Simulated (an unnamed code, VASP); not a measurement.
# BN: VASP beside the unnamed code

Wanted: the spread between two codes on one cell, functional and k mesh. The cell is taken from a series of runs on this material, whose earlier steps may have relaxed, scaled, displaced or heated it; both programs get it as it stands.

Calculated with the unnamed code; plane waves, with VASP 6.6.1 beside it; PBE.

### 1. Starting point

It takes space group I-4m2 (No. 119, tetragonal). Conventional cell: a = 2.558 Å, b = 2.558 Å, c = 3.660 Å, α = 90.00°, β = 90.00°, γ = 90.00°. Nearest to B lie 4 N at 1.57 Å. Nearest to N lie 4 B at 1.57 Å. Farther neighbours and most contacts between anions are not listed.

Structure file:

```cif
data_structure
_symmetry_space_group_name_H-M 'I-4m2'
_symmetry_Int_Tables_number 119
_cell_length_a 2.5582
_cell_length_b 2.5582
_cell_length_c 3.6603
_cell_angle_alpha 90.000
_cell_angle_beta 90.000
_cell_angle_gamma 90.000
_cell_volume 23.96
loop_
_atom_site_label
_atom_site_type_symbol
_atom_site_symmetry_multiplicity
_atom_site_Wyckoff_symbol
_atom_site_fract_x
_atom_site_fract_y
_atom_site_fract_z
_atom_site_occupancy
B1 B 2 a 0.00000 0.00000 0.00000 1
N1 N 2 d 0.50000 0.00000 0.25000 1
```

### 2. VASP: zone-centre phonons, PBE, pair 1

Second derivatives magnify differences that forces hide, and they need a tight electronic threshold.

Lines of VASP's logs that name or quote its potential files are left out.

File INCAR:

```
SYSTEM = BN
PREC = Accurate
ENCUT = 600
EDIFF = 1E-08
NELM = 120
ISMEAR = 0
SIGMA = 0.01
LREAL = .FALSE.
ALGO = Normal
GGA = PE
NBANDS = 10
LORBIT = 11
LWAVE = .FALSE.
LCHARG = .FALSE.
ISIF = 2
IBRION = 8
LEPSILON = .TRUE.
LASPH = .TRUE.
GGA_COMPAT = .FALSE.
EFERMI = MIDGAP
KPAR = 2
```

File POSCAR:

```
BN
1.0
    0.0000000000      1.8089445814      1.8301632567
    1.8089445814      0.0000000000      1.8301632567
    1.8089445814      1.8089445814      0.0000000000
B N
1 1
Direct
    0.0000000000      0.0000000000      0.0000000000
    0.2500000000      0.2500000000      0.2500000000
```

File KPOINTS:

```
Automatic mesh
0
Gamma
12 12 12
0 0 0
```

Potentials, in the order of the species: B and N (PBE family, release 64).

On the command line:

```
mpirun -np 2 vasp_std
```

Numbers of over 12 decimals in the logs are rounded to 6 here.

The log of the run:

```text
[banner, memory and clock lines left out]
running    2 mpi-ranks, on    1 nodes
 distrk:  each k-point on    1 cores,    2 groups
 distr:  one band on    1 cores,    1 groups

 POSCAR found type information on POSCAR B N
 POSCAR found :  2 types and       2 ions
 LDA part: xc-table for (Slater+PW92), standard interpolation
 POSCAR, INCAR and KPOINTS ok, starting setup
 FFT: planning ... GRIDC
 FFT: planning ... GRID_SOFT
 FFT: planning ... GRID
 WAVECAR not read
 entering main loop
       N       E                     dE             d eps       ncg     rms          rms(c)
DAV:   1     0.139759405177E+02    0.13976E+02   -0.55105E+03  3340   0.893E+02
DAV:   2    -0.178323713504E+02   -0.31808E+02   -0.30964E+02  3990   0.195E+02
DAV:   3    -0.183955266233E+02   -0.56316E+00   -0.56199E+00  3840   0.225E+01
DAV:   4    -0.183964269899E+02   -0.90037E-03   -0.90034E-03  3610   0.932E-01
DAV:   5    -0.183964278678E+02   -0.87786E-06   -0.87788E-06  3746   0.306E-02    0.660E+00
DAV:   6    -0.175339453080E+02    0.86248E+00   -0.30686E+00  4174   0.114E+01    0.320E+00
DAV:   7    -0.174658665211E+02    0.68079E-01   -0.89771E-02  3592   0.271E+00    0.188E+00
DAV:   8    -0.174519291662E+02    0.13937E-01   -0.36974E-02  3722   0.151E+00    0.188E-01
DAV:   9    -0.174521350985E+02   -0.20593E-03   -0.82223E-04  3496   0.269E-01    0.769E-02
DAV:  10    -0.174522147010E+02   -0.79603E-04   -0.11585E-04  3580   0.104E-01    0.149E-02
DAV:  11    -0.174522198267E+02   -0.51257E-05   -0.89366E-06  3806   0.263E-02    0.936E-03
DAV:  12    -0.174522198586E+02   -0.31893E-07   -0.16664E-06  3700   0.989E-03    0.641E-04
DAV:  13    -0.174522198565E+02    0.20936E-08   -0.27022E-08  3664   0.172E-03
   1 F= -.17452220E+02 E0= -.17452220E+02  d E =0.000000E+00
 Linear response reoptimize wavefunctions to high precision
DAV:   1    -0.174522198745E+02   -0.17955E-07   -0.29858E-09  3542   0.498E-04
DAV:   2    -0.174522198745E+02    0.47748E-11   -0.12833E-11  1988   0.426E-05
 Linear response G [H, r] |phi>, progress :
  Direction:   1
       N       E                     dE             d eps       ncg     rms
RMM:   1    -0.344993365769E+02   -0.34499E+02   -0.15989E+00  7578   0.544E+01
RMM:   2    -0.307778043685E+02    0.37215E+01   -0.10706E+00  5184   0.113E+01
RMM:   3    -0.307882522980E+02   -0.10448E-01   -0.18293E-03  5493   0.528E-01
RMM:   4    -0.307884957236E+02   -0.24343E-03    0.12930E-04  5795   0.349E-02
RMM:   5    -0.307885092819E+02   -0.13558E-04    0.14134E-05  5651   0.295E-03
RMM:   6    -0.307885101023E+02   -0.82042E-06    0.61130E-06  5019   0.435E-04
RMM:   7    -0.307885101688E+02   -0.66493E-07    0.54420E-06  4167   0.254E-04
RMM:   8    -0.307885101688E+02    0.13848E-10    0.54449E-06  3993   0.243E-04
RMM:   9    -0.307885101688E+02    0.20613E-10    0.54469E-06  3883   0.243E-04
RMM:  10    -0.307885101690E+02   -0.22269E-09    0.53442E-06  3523   0.243E-04
 Linear response G [H, r] |phi>, progress :
  Direction:   2
       N       E                     dE             d eps       ncg     rms
RMM:   1    -0.293755427223E+02   -0.29376E+02    0.31049E+01  7441   0.527E+01
RMM:   2    -0.282715794176E+02    0.11040E+01   -0.89788E-01  5161   0.101E+01
RMM:   3    -0.282799088758E+02   -0.83295E-02   -0.32834E-03  5480   0.502E-01
RMM:   4    -0.282800287586E+02   -0.11988E-03    0.35254E-05  5842   0.339E-02
RMM:   5    -0.282800348087E+02   -0.60501E-05   -0.44292E-06  5656   0.305E-03
RMM:   6    -0.282800352078E+02   -0.39911E-06   -0.81814E-06  5041   0.500E-04
RMM:   7    -0.282800352437E+02   -0.35847E-07   -0.86023E-06  4172   0.312E-04
RMM:   8    -0.282800352402E+02    0.34539E-08   -0.86209E-06  4045   0.299E-04
RMM:   9    -0.282800352404E+02   -0.19830E-09   -0.86318E-06  3931   0.299E-04
RMM:  10    -0.282800352398E+02    0.59525E-09   -0.87008E-06  3563   0.299E-04
 Linear response G [H, r] |phi>, progress :
  Direction:   3
       N       E                     dE             d eps       ncg     rms
RMM:   1    -0.317320868329E+02   -0.31732E+02    0.15278E+01  7374   0.533E+01
RMM:   2    -0.295187504709E+02    0.22133E+01   -0.98858E-01  5147   0.106E+01
RMM:   3    -0.295262033609E+02   -0.74529E-02   -0.37927E-03  5464   0.509E-01
RMM:   4    -0.295262598903E+02   -0.56529E-04   -0.27228E-06  5796   0.338E-02
RMM:   5    -0.295262615275E+02   -0.16372E-05    0.36182E-07  5614   0.290E-03
RMM:   6    -0.295262615964E+02   -0.68823E-07   -0.11168E-07  4981   0.399E-04
RMM:   7    -0.295262616010E+02   -0.46442E-08   -0.15334E-07  4094   0.221E-04
RMM:   8    -0.295262616021E+02   -0.10881E-08   -0.15952E-07  3943   0.210E-04
RMM:   9    -0.295262616021E+02   -0.22137E-10   -0.15610E-07  3757   0.210E-04
RMM:  10    -0.295262616022E+02   -0.28422E-10   -0.14192E-07  3452   0.210E-04
 Linear response to external field (no local field effect), progress :
  Direction:   1
       N       E                     dE             d eps       ncg     rms          rms(c)
[...]
RMM:   1    -0.108913480852E+00   -0.10891E+00   -0.32032E-01  7317   0.196E+00
RMM:   2    -0.109535089061E+00   -0.62161E-03   -0.39175E-04  5268   0.190E-01
RMM:   3    -0.109536558176E+00   -0.14691E-05   -0.81741E-07  5376   0.810E-03
RMM:   4    -0.109536561091E+00   -0.29152E-08   -0.47393E-09  5253   0.468E-04
[...]
Linear response to external field, progress :
  Direction:   3
       N       E                     dE             d eps       ncg     rms          rms(c)
RMM:   1    -0.123605760072E+00   -0.12361E+00   -0.38117E-01 12455   0.205E+00
RMM:   2    -0.124265823078E+00   -0.66006E-03   -0.40719E-04  9040   0.195E-01    0.603E-01
RMM:   3    -0.123484184865E+00    0.78164E-03   -0.92577E-04  9219   0.236E-01    0.363E-01
RMM:   4    -0.130137720093E+00   -0.66535E-02   -0.13661E-03  9242   0.295E-01    0.453E-02
RMM:   5    -0.131053291958E+00   -0.91557E-03   -0.23527E-05  9286   0.417E-02    0.457E-03
RMM:   6    -0.131086801383E+00   -0.33509E-04   -0.15361E-07  9477   0.390E-03    0.250E-03
RMM:   7    -0.131114176581E+00   -0.27375E-04   -0.12498E-07  9317   0.357E-03    0.157E-04
RMM:   8    -0.131114766298E+00   -0.58972E-06   -0.22549E-10  8282   0.112E-04    0.515E-05
RMM:   9    -0.131114794705E+00   -0.28406E-07   -0.16808E-10  7759   0.107E-04    0.459E-06
 change of polarisation eV/A/(eV/A) component  3 :     0.068     0.008     0.242
 dielectric tensor                  component  3 :     1.031     0.128     4.659
 Linear response DOF=           4
 Linear response progress:
  Degree of freedom:   1/  4
       N       E                     dE             d eps       ncg     rms          rms(c)
RMM:   1    -0.406975648231E-01   -0.40698E-01   -0.24482E-02 24295   0.143E+00
RMM:   2    -0.355068262211E-01    0.51907E-02   -0.88549E-04 14646   0.331E-01    0.133E-01
RMM:   3    -0.354966927489E-01    0.10133E-04   -0.50396E-05 15383   0.701E-02    0.758E-02
RMM:   4    -0.357394774739E-01   -0.24278E-03   -0.89916E-05 15426   0.833E-02    0.733E-03
RMM:   5    -0.357176352719E-01    0.21842E-04   -0.25898E-07 15764   0.106E-02    0.110E-03
RMM:   6    -0.357126355450E-01    0.49997E-05    0.15533E-07 15871   0.123E-03    0.441E-04
RMM:   7    -0.357094915979E-01    0.31439E-05    0.13838E-07 15978   0.743E-04    0.692E-05
RMM:   8    -0.357095558615E-01   -0.64264E-07    0.17908E-07 16099   0.811E-05    0.920E-06
RMM:   9    -0.357095157979E-01    0.40064E-07    0.17415E-07 16284   0.194E-05    0.254E-06
RMM:  10    -0.357095155333E-01    0.26457E-09    0.17293E-07 14784   0.112E-05    0.355E-07
RMM:  11    -0.357095162507E-01   -0.71737E-09    0.16723E-07 10126   0.855E-06    0.772E-08
 first order change of Fermi-energy  -0.34205E-04
 force on displaced ion       1 direction 1 : -23.536  -0.000   0.000
 Born effective charge ion    1 direction 1 :   1.904   0.000   0.000
 Linear response progress:
  Degree of freedom:   2/  4
       N       E                     dE             d eps       ncg     rms          rms(c)
RMM:   1    -0.403740079930E-01   -0.40374E-01   -0.19575E-02 13870   0.143E+00
RMM:   2    -0.356852388796E-01    0.46888E-02   -0.87113E-04  8610   0.326E-01    0.135E-01
RMM:   3    -0.356773918057E-01    0.78471E-05   -0.73095E-05  9000   0.718E-02    0.766E-02
RMM:   4    -0.359272665219E-01   -0.24987E-03   -0.10730E-04  9021   0.843E-02    0.762E-03
RMM:   5    -0.359059875535E-01    0.21279E-04   -0.11240E-06  9216   0.108E-02    0.113E-03
RMM:   6    -0.359008469998E-01    0.51406E-05   -0.24398E-09  9257   0.124E-03    0.458E-04
RMM:   7    -0.358975884377E-01    0.32586E-05   -0.28432E-09  9323   0.776E-04    0.697E-05
RMM:   8    -0.358976598194E-01   -0.71382E-07    0.17237E-10  9402   0.785E-05    0.104E-05
RMM:   9    -0.358976157574E-01    0.44062E-07   -0.32014E-10  9503   0.204E-05    0.246E-06
RMM:  10    -0.358976160251E-01   -0.26769E-09   -0.94643E-10  8649   0.110E-05    0.500E-07
 first order change of Fermi-energy  -0.44232E+01
 force on displaced ion       1 direction 3 :  -0.000  -0.000 -23.201
 Born effective charge ion    1 direction 3 :   0.000   0.000   1.937
 Linear response progress:
  Degree of freedom:   3/  4
       N       E                     dE             d eps       ncg     rms          rms(c)
RMM:   1    -0.231814191633E+00   -0.23181E+00    0.12568E-01 20064   0.336E+00
RMM:   2    -0.227006739999E+00    0.48075E-02   -0.24415E-03 14495   0.544E-01    0.217E-01
RMM:   3    -0.228153595364E+00   -0.11469E-02   -0.36153E-04 14191   0.154E-01    0.118E-01
RMM:   4    -0.230283634767E+00   -0.21300E-02   -0.34891E-04 13702   0.153E-01    0.244E-02
RMM:   5    -0.230350875879E+00   -0.67241E-04   -0.69910E-06 15915   0.301E-02    0.150E-03
RMM:   6    -0.230361539563E+00   -0.10664E-04    0.13700E-07 15462   0.185E-03    0.588E-04
RMM:   7    -0.230356298662E+00    0.52409E-05    0.22173E-07 16025   0.806E-04    0.564E-05
RMM:   8    -0.230356580519E+00   -0.28186E-06    0.24782E-07 14995   0.830E-05    0.293E-05
RMM:   9    -0.230356475280E+00    0.10524E-06    0.24828E-07 16140   0.706E-05    0.315E-06
RMM:  10    -0.230356488903E+00   -0.13623E-07    0.24867E-07 15158   0.288E-05    0.808E-07
RMM:  11    -0.230356494284E+00   -0.53807E-08    0.24617E-07 14224   0.276E-05    0.939E-08
 first order change of Fermi-energy   0.87813E-04
 force on displaced ion       2 direction 1 : -23.542  -0.000  -0.000
 Born effective charge ion    2 direction 1 :  -1.903   0.000   0.000
 Linear response progress:
  Degree of freedom:   4/  4
       N       E                     dE             d eps       ncg     rms          rms(c)
RMM:   1    -0.231182740910E+00   -0.23118E+00    0.13421E-01 11648   0.336E+00
RMM:   2    -0.227010888305E+00    0.41719E-02   -0.24667E-03  8525   0.545E-01    0.220E-01
RMM:   3    -0.228146315731E+00   -0.11354E-02   -0.37308E-04  8296   0.156E-01    0.120E-01
RMM:   4    -0.230282294891E+00   -0.21360E-02   -0.35999E-04  8012   0.155E-01    0.244E-02
RMM:   5    -0.230345106251E+00   -0.62811E-04   -0.74511E-06  9306   0.303E-02    0.149E-03
RMM:   6    -0.230356011696E+00   -0.10905E-04   -0.58596E-08  9035   0.185E-03    0.588E-04
RMM:   7    -0.230350759635E+00    0.52521E-05   -0.96736E-09  9385   0.805E-04    0.579E-05
RMM:   8    -0.230351025291E+00   -0.26566E-06   -0.25154E-09  8809   0.806E-05    0.298E-05
RMM:   9    -0.230350901089E+00    0.12420E-06   -0.25111E-09  9469   0.682E-05    0.315E-06
RMM:  10    -0.230350912679E+00   -0.11590E-07   -0.23489E-09  8942   0.253E-05    0.117E-06
RMM:  11    -0.230350920673E+00   -0.79935E-08   -0.24091E-09  8347   0.249E-05    0.179E-07
 first order change of Fermi-energy   0.44242E+01
 force on displaced ion       2 direction 3 :  -0.000  -0.000 -23.202
 Born effective charge ion    2 direction 3 :   0.000   0.000  -1.936
 Born effective charges drift removed
 Linear response finished
```

From OUTCAR (step 2):

```text
ion  position               nearest neighbor table
   1  0.000  0.000  0.000-   2 1.57   2 1.57   2 1.57   2 1.57
   2  0.250  0.250  0.250-   1 1.57   1 1.57   1 1.57   1 1.57

  LATTYP: Found a body centered tetragonal cell.
 ALAT       =     2.5582339606
 C/A-ratio  =     1.4308020962

 Subroutine GETGRP returns: Found  8 space group operations
 (whereof  8 operations were pure point group operations)

The static configuration has the point symmetry D_2d.

 Found    163 irreducible k-points:

   k-points           NKPTS =    163   k-points in BZ     NKDIM =    163   number of bands    NBANDS=     10

   dimension x,y,z NGX =    24 NGY =   24 NGZ =   20
   dimension x,y,z NGXF=    48 NGYF=   48 NGZF=   40

   ENCUT  =  600.0 eV  44.10 Ry    6.64 a.u.   5.14  5.14  5.11*2*pi/ulx,y,z

   NELECT =       8.0000    total number of electrons

 k-points in reciprocal lattice and weights: Automatic mesh
   0.00000000  0.00000000  0.00000000       0.001
   0.08333333  0.00000000  0.00000000       0.005
   0.16666667  0.00000000  0.00000000       0.005
   0.25000000 -0.00000000  0.00000000       0.005
   0.33333333  0.00000000  0.00000000       0.005
   0.41666667 -0.00000000  0.00000000       0.005
   0.50000000 -0.00000000  0.00000000       0.002
   0.08333333  0.08333333  0.00000000       0.001
   0.16666667  0.08333333  0.00000000       0.005
[...]
-0.33333333  0.16666667  0.50000000       0.002
  -0.25000000  0.25000000  0.50000000       0.001

 average (electrostatic) potential at core
       1 -24.6679       2 -60.5542

  Total        0.0095470      0.0095470     -0.5285368      0.0000000      0.0000000      0.0000000
  in kB        1.2770463      1.2770463    -70.6993604      0.0000000      0.0000000      0.0000000
  external PRESSURE =     -22.7150892 kB  Pullay stress =       0.0000000 kB

  energy-cutoff  :      600.00
  volume of cell :       11.98
      direct lattice vectors                 reciprocal lattice vectors
     0.000000000  1.808944581  1.830163257    -0.276404266  0.276404266  0.273199671
     1.808944581  0.000000000  1.830163257     0.276404266 -0.276404266  0.273199671
     1.808944581  1.808944581  0.000000000     0.276404266  0.276404266 -0.273199671

 POSITION                                       TOTAL-FORCE (eV/Angst)
 -----------------------------------------------------------------------------------
      0.00000      0.00000      0.00000         0.000000      0.000000     -0.000000
      0.90447      0.90447      0.91508        -0.000000     -0.000000      0.000000
 -----------------------------------------------------------------------------------
    total drift:                               -0.000001     -0.000001      0.000003

 MACROSCOPIC STATIC DIELECTRIC TENSOR (including local field effects in DFT)
 ------------------------------------------------------
           4.602456    -0.000000     0.000000
          -0.000000     4.602456     0.000000
           0.000000    -0.000000     4.659090
 ------------------------------------------------------

 PIEZOELECTRIC TENSOR (including local field effects)  for field in x, y, z        (C/m^2)
          XX          YY          ZZ          XY          YZ          ZX
  --------------------------------------------------------------------------------
  x     0.00000    -0.00000    -0.00000     0.00000    -1.03986     0.00000
  y    -0.00000    -0.00000    -0.00000     0.00000     0.00000    -1.03986
  z     0.00000     0.00000     0.00000    -1.03583     0.00000     0.00000

 BORN EFFECTIVE CHARGES (including local field effects) (in |e|, cummulative output)
 ---------------------------------------------------------------------------------
 ion    1
    1     1.90346     0.00000     0.00000
    2     0.00000     1.90346     0.00000
    3     0.00000     0.00000     1.93618
 ion    2
    1    -1.90346     0.00000     0.00000
    2     0.00000    -1.90346     0.00000
    3     0.00000     0.00000    -1.93618

 Eigenvectors and eigenvalues of the dynamical matrix
 ----------------------------------------------------

   1 f  =   30.708367 THz   192.946360 2PiTHz 1024.320865 cm-1   126.999544 meV
             X         Y         Z           dx          dy          dz
      0.000000  0.000000  0.000000    -0.741604   -0.119364    0.000000
      0.904472  0.904472  0.915082     0.651745    0.104901   -0.000000

   2 f  =   30.708367 THz   192.946360 2PiTHz 1024.320865 cm-1   126.999544 meV
             X         Y         Z           dx          dy          dz
      0.000000  0.000000  0.000000     0.119364   -0.741604    0.000000
      0.904472  0.904472  0.915082    -0.104901    0.651745   -0.000000

   3 f  =   30.487727 THz   191.560036 2PiTHz 1016.961094 cm-1   126.087049 meV
             X         Y         Z           dx          dy          dz
      0.000000  0.000000  0.000000     0.000000    0.000000    0.751180
      0.904472  0.904472  0.915082     0.000000   -0.000000   -0.660098

   4 f/i=    0.000379 THz     0.002381 2PiTHz    0.012641 cm-1     0.001567 meV
             X         Y         Z           dx          dy          dz
      0.000000  0.000000  0.000000    -0.000000   -0.000000    0.660098
      0.904472  0.904472  0.915082    -0.000000   -0.000000    0.751180

   5 f/i=    0.001839 THz     0.011557 2PiTHz    0.061352 cm-1     0.007607 meV
             X         Y         Z           dx          dy          dz
      0.000000  0.000000  0.000000    -0.116736   -0.649730   -0.000000
      0.904472  0.904472  0.915082    -0.132831   -0.739311   -0.000000

   6 f/i=    0.001839 THz     0.011557 2PiTHz    0.061352 cm-1     0.007607 meV
             X         Y         Z           dx          dy          dz
      0.000000  0.000000  0.000000     0.649730   -0.116736   -0.000000
      0.904472  0.904472  0.915082     0.739311   -0.132831   -0.000000

 MACROSCOPIC STATIC DIELECTRIC TENSOR IONIC CONTRIBUTION
 ------------------------------------------------------
           2.325424    -0.000000    -0.000000
          -0.000000     2.325424     0.000000
          -0.000000     0.000000     2.441032
 ------------------------------------------------------

 ELASTIC MODULI CONTR FROM IONIC RELAXATION (kBar)
 Direction    XX          YY          ZZ          XY          YZ          ZX
 --------------------------------------------------------------------------------
 XX           0.0000      0.0000      0.0000      0.0000      0.0000      0.0000
 YY           0.0000      0.0000      0.0000      0.0000      0.0000      0.0000
 ZZ           0.0000      0.0000      0.0000      0.0000      0.0000      0.0000
 XY           0.0000      0.0000      0.0000     -6.0511      0.0000     -0.0000
 YZ           0.0000      0.0000      0.0000      0.0000     -5.6035      0.0000
 ZX           0.0000      0.0000      0.0000     -0.0000      0.0000     -7.3978
 --------------------------------------------------------------------------------

 PIEZOELECTRIC TENSOR IONIC CONTR  for field in x, y, z        (C/m^2)
          XX          YY          ZZ          XY          YZ          ZX
  --------------------------------------------------------------------------------
  x     0.00000     0.00000     0.00000    -0.00000     0.10741    -0.00000
  y     0.00000     0.00000     0.00000     0.00000     0.00000     0.12342
  z     0.00000     0.00000     0.00000     0.11436    -0.00000     0.00000
```

(Continued in part 2 of 3.)

[Lines on the potential files, build, host, timing and source positions are cut from VASP's logs without a mark.]

[Logs are printed without paths, hosts, clocks, repeated set-up lines and the standing remarks that a program may print on its own settings, such as how far it seeks lower states.]

[Hosts, paths, dates, database ids (printed as entryN), source tags and the programs' standing remarks are cut or masked in the printed files.]

[VASP runs that did not converge can be left out without a line of their own.]
